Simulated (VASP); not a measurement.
# H4BrN in VASP: notebook

The runs below take H4BrN through single point, molecular dynamics, with PBEsol+D3(BJ).

All numbers are computed with VASP 6.6.1; they aren't measurements. Logs are shortened: lines on timing, memory, paths and dates and some standing lists are left out, and cuts for length are marked.

## 1. The cell of the first run

The typed cell holds 6 atoms: a = 4.000 Å, b = 4.000 Å, c = 4.000 Å, α = 90.00°, β = 90.00°, γ = 90.00°.

## 2. Single point, PBEsol+D3(BJ)

Contents of INCAR:

```
SYSTEM = H4BrN
PREC = Accurate
ENCUT = 520
EDIFF = 1E-6
ISMEAR = 0
SIGMA = 0.01
LREAL = .False.
LASPH = .True.
NELM = 120
ALGO = Normal
ISIF = 2
LWAVE = .False.
LCHARG = .True.
GGA = PS
IVDW = 12
LELF = .True.
LVHAR = .True.
NBANDS = 17
GGA_COMPAT = .False.
```

Contents of KPOINTS:

```
Automatic mesh
0
Gamma
  2 2 2
  0 0 0
```

Contents of POSCAR:

```
H4BrN
1.0
    4.0000000000      0.0000000000      0.0000000000
    0.0000000000      4.0000000000      0.0000000000
    0.0000000000      0.0000000000      4.0000000000
H Br N
4 1 1
Direct
    0.1476902500      0.1506495000      0.1779717500
    0.1545675000      0.8306485000      0.8656300000
    0.8307357500      0.8608997500      0.1425120000
    0.8440930000      0.1452015000      0.8508322500
    0.4990785000      0.4996552500      0.4990780000
    0.0069062500      0.0028740000      0.0026005000
```

Potentials or basis: VASP PAW PBE potentials, release 64 (H, Br, N).

Run with:

```bash
> cat potpaw_PBE.64/H/POTCAR potpaw_PBE.64/Br/POTCAR potpaw_PBE.64/N/POTCAR > POTCAR
> mpirun -np 1 vasp_std > vasp.out
```

OUTCAR:

```text
SYSTEM = H4BrN
   PREC = Accurate
   ENCUT = 520
   EDIFF = 1E-6
   ISMEAR = 0
   LREAL = .False.
   LASPH = .True.
   NELM = 120
   ISIF = 2
   GGA = PS
   IVDW = 12
 IVDW          = 12

 ion  position               nearest neighbor table
   1  0.148  0.151  0.178-   6 1.08
   2  0.155  0.831  0.866-   6 1.06
   3  0.831  0.861  0.143-   6 1.06
   4  0.844  0.145  0.851-   6 1.06
   5  0.499  0.500  0.499-
   6  0.007  0.003  0.003-   4 1.06   2 1.06   3 1.06   1 1.08

  LATTYP: Found a simple cubic cell.
 ALAT       =     4.0000000000

  Lattice vectors:

 A1 = (   4.0000000000,   0.0000000000,   0.0000000000)
 A2 = (   0.0000000000,   4.0000000000,   0.0000000000)
 A3 = (   0.0000000000,   0.0000000000,   4.0000000000)

Analysis of symmetry for initial positions (statically):
=====================================================================
 Subroutine PRICEL returns:
 Original cell was already a primitive cell.

 Routine SETGRP: Setting up the symmetry group for a
 simple cubic supercell.

 Subroutine GETGRP returns: Found  1 space group operations
 (whereof  1 operations were pure point group operations)
 out of a pool of 48 trial point group operations.

The static configuration has the point symmetry C_1 .

Analysis of symmetry for dynamics (positions and initial velocities):
=====================================================================
 Subroutine PRICEL returns:
 Original cell was already a primitive cell.

 Routine SETGRP: Setting up the symmetry group for a
 simple cubic supercell.

 Subroutine GETGRP returns: Found  1 space group operations
 (whereof  1 operations were pure point group operations)
 out of a pool of 48 trial point group operations.

The dynamic configuration has the point symmetry C_1 .

 Subroutine INISYM returns: Found  1 space group operations
 (whereof  1 operations are pure point group operations),
 and found     1 'primitive' translations

----------------------------------------------------------------------------------------

                                     Primitive cell

  volume of cell :      64.0000

  direct lattice vectors                    reciprocal lattice vectors
     4.000000000  0.000000000  0.000000000     0.250000000  0.000000000  0.000000000
     0.000000000  4.000000000  0.000000000     0.000000000  0.250000000  0.000000000
     0.000000000  0.000000000  4.000000000     0.000000000  0.000000000  0.250000000

  length of vectors
     4.000000000  4.000000000  4.000000000     0.250000000  0.250000000  0.250000000

  position of ions in fractional coordinates (direct lattice)
     0.147690250  0.150649500  0.177971750
     0.154567500  0.830648500  0.865630000
     0.830735750  0.860899750  0.142512000
     0.844093000  0.145201500  0.850832250
     0.499078500  0.499655250  0.499078000
     0.006906250  0.002874000  0.002600500

  ion indices of the primitive-cell ions
   primitive index   ion index
                 1           1
                 2           2
                 3           3
                 4           4
                 5           5
                 6           6

----------------------------------------------------------------------------------------

 KPOINTS: Automatic mesh

Automatic generation of k-mesh.
 Grid dimensions read from file:
 generate k-points for:    2    2    2

 Generating k-lattice:

  Cartesian coordinates                     Fractional coordinates (reciprocal lattice)
     0.125000000  0.000000000  0.000000000     0.500000000  0.000000000  0.000000000
     0.000000000  0.125000000  0.000000000     0.000000000  0.500000000  0.000000000
     0.000000000  0.000000000  0.125000000     0.000000000  0.000000000  0.500000000

  Length of vectors
     0.125000000  0.125000000  0.125000000

  Shift w.r.t. Gamma in fractional coordinates (k-lattice)
     0.000000000  0.000000000  0.000000000

 Subroutine IBZKPT returns following result:
 ===========================================

 Found      8 irreducible k-points:

 Following reciprocal coordinates:
            Coordinates               Weight
  0.000000  0.000000  0.000000      1.000000
  0.500000  0.000000  0.000000      1.000000
  0.000000  0.500000  0.000000      1.000000
  0.000000  0.000000  0.500000      1.000000
  0.500000  0.500000  0.000000      1.000000
  0.000000  0.500000  0.500000      1.000000
  0.500000  0.000000  0.500000      1.000000
  0.500000  0.500000  0.500000      1.000000
   k-points           NKPTS =      8   k-points in BZ     NKDIM =      8   number of bands    NBANDS=     17
   number of dos      NEDOS =    301   number of ions     NIONS =      6
   total plane-waves  NPLWV =  27000
   dimension x,y,z NGX =    30 NGY =   30 NGZ =   30
   dimension x,y,z NGXF=    60 NGYF=   60 NGZF=   60
   ions per type =               4   1   1
   NGX,Y,Z   is equivalent  to a cutoff of  12.47, 12.47, 12.47 a.u.
   NGXF,Y,Z  is equivalent  to a cutoff of  24.94, 24.94, 24.94 a.u.
 SYSTEM =  H4BrN
   PREC   = accura    normal or accurate (medium, high low for compatibility)
   ISTART =      0    job   : 0-new  1-cont  2-samecut
   ICHARG =      2    charge: 1-file 2-atom 10-const
   ISPIN  =      1    spin polarized calculation?
   LNONCOLLINEAR =      F non collinear calculations
   LSORBIT =      F    spin-orbit coupling
   LASPH  =      T    aspherical Exc in radial PAW
   ENCUT  =  520.0 eV  38.22 Ry    6.18 a.u.   7.44  7.44  7.44*2*pi/ulx,y,z
   NELM   =    120;   NELMIN=  2; NELMDL= -5     # of ELM steps
   EDIFF  = 0.1E-05   stopping-criterion for ELM
   LREAL  =      F    real-space projection
   EDIFFG = 0.1E-04   stopping-criterion for IOM
   NSW    =      0    number of steps for IOM
   IBRION =     -1    ionic relax: 0-MD 1-quasi-New 2-CG
   NFREE  =      0    steps in history (QN), initial steepest desc. (CG)
   ISIF   =      2    stress and relaxation
   ISYM   =      2    0-nonsym 1-usesym 2-fastsym
   POTIM  = 0.5000    time-step for ionic-motion
   TEBEG  =    0.0;   TEEND  =   0.0 temperature during run
   PSTRESS=    0.0 pullay stress
   NELECT =      16.0000    total number of electrons
   NUPDOWN=      -1.0000    fix difference up-down
   EMIN   =  10.00;   EMAX   =-10.00  energy-range for DOS
   EFERMI =   0.00;   METHOD = LEGACY
   ISMEAR =     0;   SIGMA  =   0.01  broadening in eV -4-tet -1-fermi 0-gaus
   EFERMI_NEDOS =   21; number of points for ismear=-14 and -15
   IALGO  =     38    algorithm
   IMIX   =      4    mixing-type and parameters
     AMIX     =   0.40;   BMIX     =  1.00
     AMIX_MAG =   1.60;   BMIX_MAG =  1.00
  volume/ion in A,a.u.               =      10.67        71.98
  Fermi-wavevector in a.u.,A,eV,Ry     =   1.031307  1.948889 14.471090  1.063595
  Thomas-Fermi vector in A             =   2.165449
   LORBIT       =      0    0 simple, 1 ext, 2 COOP (PROOUT), +10 PAW based schemes
   GGA     = PS    functional components
   LHFCALC =     F    Hartree Fock is set to
   AEXX    =    0.0000 exact exchange contribution
   IVDW    =    12    specifies the selected vdW correction
   LEPSILON=     F    determine dielectric tensor
   LRPA    =     F    only Hartree local field effects (RPA)
 non-spin polarized calculation
 Gauss-broadening in eV      SIGMA  =   0.01
  energy-cutoff  :      520.00
  volume of cell :       64.00
 maximum number of plane-waves:      1750
 NGX is ok and might be reduce to    30
   NGX = 15   NGY = 15   NGZ = 15

 number of electron      15.9999995 magnetization

 Free energy of the ion-electron system (eV)
  ---------------------------------------------------
  ext. energy  EPLUGINS =         0.00000000
  ---------------------------------------------------
  free energy    TOTEN  =       -26.77131980 eV

  energy without entropy =      -26.77131980  energy(sigma->0) =      -26.77131980

 E-fermi :  -0.2264     XC(G=0):  -8.4278

 val. band max:       -0.3583916355   @ k =   0.0000   0.5000   0.5000
 cond. band min:       3.5689254883   @ k =   0.0000   0.0000   0.0000
 fundamental gap:      3.9273171238
 Fermi energy:        -0.2263977866

 k-point     1 :       0.0000    0.0000    0.0000
  band No.  band energies     occupation
      1     -18.2072      2.00000
      2     -12.9968      2.00000
      3      -7.8162      2.00000
      4      -7.6790      2.00000
      5      -7.1169      2.00000
      6      -0.4367      2.00000
[... 9 lines left out ...]
     16      14.1064      0.00000
     17      14.3580      0.00000

 k-point     2 :       0.5000    0.0000    0.0000
  band No.  band energies     occupation
      1     -18.1052      2.00000
      2     -13.0732      2.00000
      3      -7.8600      2.00000
      4      -7.5864      2.00000
      5      -7.0332      2.00000
      6      -2.2628      2.00000
[... 9 lines left out ...]
     16      11.4615      0.00000
     17      11.4663      0.00000

 k-point     3 :       0.0000    0.5000    0.0000
  band No.  band energies     occupation
      1     -18.1090      2.00000
      2     -13.0639      2.00000
      3      -7.7704      2.00000
      4      -7.6311      2.00000
      5      -7.0791      2.00000
      6      -2.3028      2.00000
[... 9 lines left out ...]
     16      11.4211      0.00000
     17      11.5882      0.00000

 k-point     4 :       0.0000    0.0000    0.5000
  band No.  band energies     occupation
      1     -18.1089      2.00000
      2     -13.0638      2.00000
      3      -7.7339      2.00000
      4      -7.6708      2.00000
      5      -7.0779      2.00000
      6      -2.3014      2.00000
[... 9 lines left out ...]
     16      11.3975      0.00000
     17      11.6278      0.00000

 k-point     5 :       0.5000    0.5000    0.0000
  band No.  band energies     occupation
      1     -18.0443      2.00000
      2     -12.8508      2.00000
      3      -8.2376      2.00000
      4      -7.9111      2.00000
      5      -7.1166      2.00000
      6      -1.3958      2.00000
[... 9 lines left out ...]
     16      13.4007      0.00000
     17      15.1121      0.00000

 k-point     6 :       0.0000    0.5000    0.5000
  band No.  band energies     occupation
      1     -18.0477      2.00000
      2     -12.8488      2.00000
      3      -8.1146      2.00000
      4      -7.8258      2.00000
      5      -7.3455      2.00000
      6      -1.3874      2.00000
[... 9 lines left out ...]
     16      13.7870      0.00000
     17      15.1165      0.00000

 k-point     7 :       0.5000    0.0000    0.5000
  band No.  band energies     occupation
      1     -18.0442      2.00000
      2     -12.8507      2.00000
      3      -8.2211      2.00000
      4      -7.9361      2.00000
      5      -7.1094      2.00000
      6      -1.3933      2.00000
[... 9 lines left out ...]
     16      13.4322      0.00000
     17      15.1326      0.00000

 k-point     8 :       0.5000    0.5000    0.5000
  band No.  band energies     occupation
      1     -17.9934      2.00000
      2     -12.6871      2.00000
      3      -8.0661      2.00000
      4      -7.9282      2.00000
      5      -7.3609      2.00000
      6      -1.8625      2.00000
[... 9 lines left out ...]
     16      16.7463      0.00000
     17      16.9172      0.00000

------------------------ aborting loop because EDIFF is reached ----------------------------------------

 Edisp (eV)   -0.35086

 E8    (eV) :    -0.1755

  FORCE on cell =-STRESS in cart. coord.  units (eV):
  Direction    XX          YY          ZZ          XY          YZ          ZX
  --------------------------------------------------------------------------------------
  -------------------------------------------------------------------------------------
  Total      -1.14485    -0.62467    -0.66545     0.00683    -0.67448    -0.34938
  in kB     -28.66020   -15.63812   -16.65892     0.17097   -16.88491    -8.74645
  external pressure =      -20.32 kB  Pullay stress =        0.00 kB

 VOLUME and BASIS-vectors are now :
 -----------------------------------------------------------------------------
  energy-cutoff  :      520.00
  volume of cell :       64.00
      direct lattice vectors                 reciprocal lattice vectors
     4.000000000  0.000000000  0.000000000     0.250000000  0.000000000  0.000000000
     0.000000000  4.000000000  0.000000000     0.000000000  0.250000000  0.000000000
     0.000000000  0.000000000  4.000000000     0.000000000  0.000000000  0.250000000

 POSITION                                       TOTAL-FORCE (eV/Angst)
 -----------------------------------------------------------------------------------
      0.59076      0.60260      0.71189        -0.283634     -0.307238     -0.813751
      0.61827      3.32259      3.46252        -0.114783      0.552385      0.058376
      3.32294      3.44360      0.57005         0.597007     -0.003697      0.039828
      3.37637      0.58081      3.40333         0.719915      0.180272     -0.119927
      1.99631      1.99862      1.99631        -0.030339     -0.027945      0.027050
      0.02763      0.01150      0.01040        -0.888167     -0.393777      0.808424
 -----------------------------------------------------------------------------------
    total drift:                               -0.000353     -0.000164      0.000072

  FREE ENERGIE OF THE ION-ELECTRON SYSTEM (eV)
  ---------------------------------------------------
  free  energy   TOTEN  =       -27.1221797110 eV

  energy  without entropy=      -27.1221797110  energy(sigma->0) =      -27.12217971
```

It took 5.4 s on 1 thread of Intel Xeon 6975P-C (Granite Rapids), shared host; peak memory 0.18 GiB.

Results:

- Free energy: -27.1222 eV
- Pressure: -2.0 GPa
- Largest force: 1.264 eV/Å
- Band gap on the k mesh: 3.93 eV (least direct gap 3.97 eV)
- Dispersion energy per atom: -0.058 eV

Forces on the atoms (eV/Å):
```
H   -0.284 -0.307 -0.814
H   -0.115  0.552  0.058
H    0.597 -0.004  0.040
H    0.720  0.180 -0.120
Br  -0.030 -0.028  0.027
N   -0.888 -0.394  0.808
```

Levels at points of the mesh, in eV from the valence-band top:
```tsv
k point	band 4	band 5	band 6	band 7	band 8	band 9	band 10	band 11	band 12	band 13
(0.00, 0.00, 0.00)	-7.32	-6.76	-0.08	-0.05	-0.04	3.93	6.65	6.70	9.17	9.51
(0.50, 0.00, 0.00)	-7.23	-6.67	-1.90	-0.24	-0.22	6.83	7.91	8.63	8.99	9.08
(0.00, 0.50, 0.00)	-7.27	-6.72	-1.94	-0.22	-0.21	6.93	7.84	8.75	8.87	9.08
(0.00, 0.00, 0.50)	-7.31	-6.72	-1.94	-0.23	-0.20	6.93	7.86	8.72	8.89	9.09
(0.50, 0.50, 0.00)	-7.55	-6.76	-1.04	-0.98	-0.02	5.37	6.19	7.66	7.92	10.64
(0.00, 0.50, 0.50)	-7.47	-6.99	-1.03	-0.98	0.00	5.24	6.39	7.57	7.78	10.72
(0.50, 0.00, 0.50)	-7.58	-6.75	-1.03	-0.98	-0.02	5.39	6.19	7.65	7.91	10.64
(0.50, 0.50, 0.50)	-7.57	-7.00	-1.50	-1.50	-1.46	7.60	7.69	7.80	9.38	9.96
```

Caveat: the k points lie up to 0.79 Å⁻¹ apart; three body term missing; the PAW data sets were made with another functional, which shifts forces and pressure a little. A k mesh can miss the band edges.

## 3. Molecular dynamics, PBEsol+D3(BJ)

Contents of INCAR:

```
PREC = Normal ; ENCUT = 440
EDIFF = 1E-5 ; ISMEAR = 0
SIGMA = 0.01 ; LREAL = False
LASPH = True ; NELM = 120
ALGO = Normal ; ISIF = 2
LWAVE = False ; LCHARG = False
GGA = PS ; IVDW = 12
NBANDS = 17 ; IBRION = 0
NSW = 25 ; POTIM = 0.5
TEBEG = 300.0 ; TEEND = 300.0
ISYM = 0 ; NELMIN = 4
RANDOM_SEED = 613 0 0 ; MDALGO = 2
SMASS = 0 ; GGA_COMPAT = False
MAXMIX = 40
```

Contents of KPOINTS:

```
Automatic mesh
0
Gamma
  2 2 2
```

Contents of POSCAR:

```
H4BrN
1.0
    4.0000000000      0.0000000000      0.0000000000
    0.0000000000      4.0000000000      0.0000000000
    0.0000000000      0.0000000000      4.0000000000
H Br N
4 1 1
Direct
    0.1480000000      0.1480000000      0.1480000000
    0.1480000000      0.8520000000      0.8520000000
    0.8520000000      0.8520000000      0.1480000000
    0.8520000000      0.1480000000      0.8520000000
    0.5000000000      0.5000000000      0.5000000000
    0.0000000000      0.0000000000      0.0000000000
```

Potentials or basis: VASP PAW PBE potentials, release 64 (H, Br, N).

Run with:

```bash
> cat potpaw_PBE.64/H/POTCAR potpaw_PBE.64/Br/POTCAR potpaw_PBE.64/N/POTCAR > POTCAR
> mpirun -np 1 vasp_std > vasp.out
```

OUTCAR:

```text
PREC = Normal
   ENCUT = 440
   EDIFF = 1E-5
   ISMEAR = 0
   LREAL = False
   LASPH = True
   NELM = 120
   ISIF = 2
   GGA = PS
   IVDW = 12
   IBRION = 0
   NSW = 25
   POTIM = 0.5
   TEBEG = 300.0
   ISYM = 0
   NELMIN = 4
 IVDW          = 12

 ion  position               nearest neighbor table
   1  0.148  0.148  0.148-   6 1.03
   2  0.148  0.852  0.852-   6 1.03
   3  0.852  0.852  0.148-   6 1.03
   4  0.852  0.148  0.852-   6 1.03
   5  0.500  0.500  0.500-
   6  0.000  0.000  0.000-   1 1.03   2 1.03   3 1.03   4 1.03

IMPORTANT INFORMATION: All symmetrisations will be switched off!
NOSYMM: (Re-)initialisation of all symmetry stuff for point group C_1.

[... 292 lines left out ...]
  total energy   ETOTAL =       -26.984574 eV

[... ionic steps 4 to 22 ...]

--------------------------------------- Ionic step       23  -------------------------------------------

 number of electron      15.9999981 magnetization

------------------------ aborting loop because EDIFF is reached ----------------------------------------
[... 103 lines left out ...]
--------------------------------------- Ionic step       25  -------------------------------------------

 number of electron      15.9999991 magnetization

 Free energy of the ion-electron system (eV)
  ---------------------------------------------------
  ext. energy  EPLUGINS =         0.00000000
  ---------------------------------------------------
  free energy    TOTEN  =       -26.69964765 eV

  energy without entropy =      -26.69964765  energy(sigma->0) =      -26.69964765

 E-fermi :  -0.1019     XC(G=0):  -8.3689

 val. band max:       -0.2265535784   @ k =   0.0000   0.5000   0.5000
 cond. band min:       3.7377639964   @ k =   0.0000   0.0000   0.0000
 fundamental gap:      3.9643175748
 Fermi energy:        -0.1019439158

 k-point     1 :       0.0000    0.0000    0.0000
  band No.  band energies     occupation
      1     -19.0301      2.00000
      2     -12.9087      2.00000
      3      -8.5445      2.00000
      4      -8.1874      2.00000
      5      -7.8355      2.00000
      6      -0.3773      2.00000
[... 192 lines left out ...]
  ENERGY OF THE ELECTRON-ION-THERMOSTAT SYSTEM (eV)
  ---------------------------------------------------
% ion-electron   TOTEN  =       -27.050535  see above
  kinetic energy EKIN   =         0.271334
  kin. lattice  EKIN_LAT=         0.000000  (temperature  419.82 K)
  nose potential ES     =        -0.206562
  nose kinetic   EPS    =         0.000863
  ---------------------------------------------------
  total energy   ETOTAL =       -26.984899 eV
```

It took 34 s on 1 thread of Intel Xeon 6975P-C (Granite Rapids), shared host; peak memory 0.17 GiB.

Results:

- Dispersion energy per atom: -0.058 eV

The path:
```csv
step,potential energy change (eV),largest force (eV/Å),pressure (GPa),volume (Å³),temperature (K)
1,0.0000,0.8765,2.18,64.00,294
2,0.0196,1.2860,2.71,64.00,270
3,0.0379,1.5809,2.92,64.00,243
4,0.0492,1.7106,2.75,64.00,228
5,0.0512,1.8775,2.21,64.00,227
6,0.0467,1.9918,1.37,64.00,238
7,0.0418,1.9679,0.32,64.00,251
8,0.0428,1.8480,-0.83,64.00,256
9,0.0532,1.6799,-1.97,64.00,248
10,0.0724,1.5069,-2.99,64.00,227
11,0.0966,1.3620,-3.83,64.00,199
12,0.1202,1.2876,-4.44,64.00,172
13,0.1377,1.4359,-4.79,64.00,155
14,0.1449,1.5767,-4.88,64.00,155
15,0.1399,1.6400,-4.70,64.00,177
16,0.1233,1.6250,-4.25,64.00,221
17,0.0978,1.6139,-3.54,64.00,285
18,0.0682,1.6913,-2.60,64.00,362
19,0.0409,1.6731,-1.47,64.00,442
20,0.0225,1.5095,-0.21,64.00,509
21,0.0189,1.4254,1.08,64.00,549
22,0.0327,1.3835,2.29,64.00,553
23,0.0616,1.3447,3.28,64.00,522
24,0.0975,1.7686,3.92,64.00,471
25,0.1287,2.2337,4.11,64.00,420
```

Caveat: the k points lie up to 0.79 Å⁻¹ apart; the cutoff is under 1.25 times the usual one of these potentials, so pressure, stress and relaxed cells hold a basis-set (Pulay) error; three body term missing; the PAW data sets were made with another functional, which shifts forces and pressure a little.
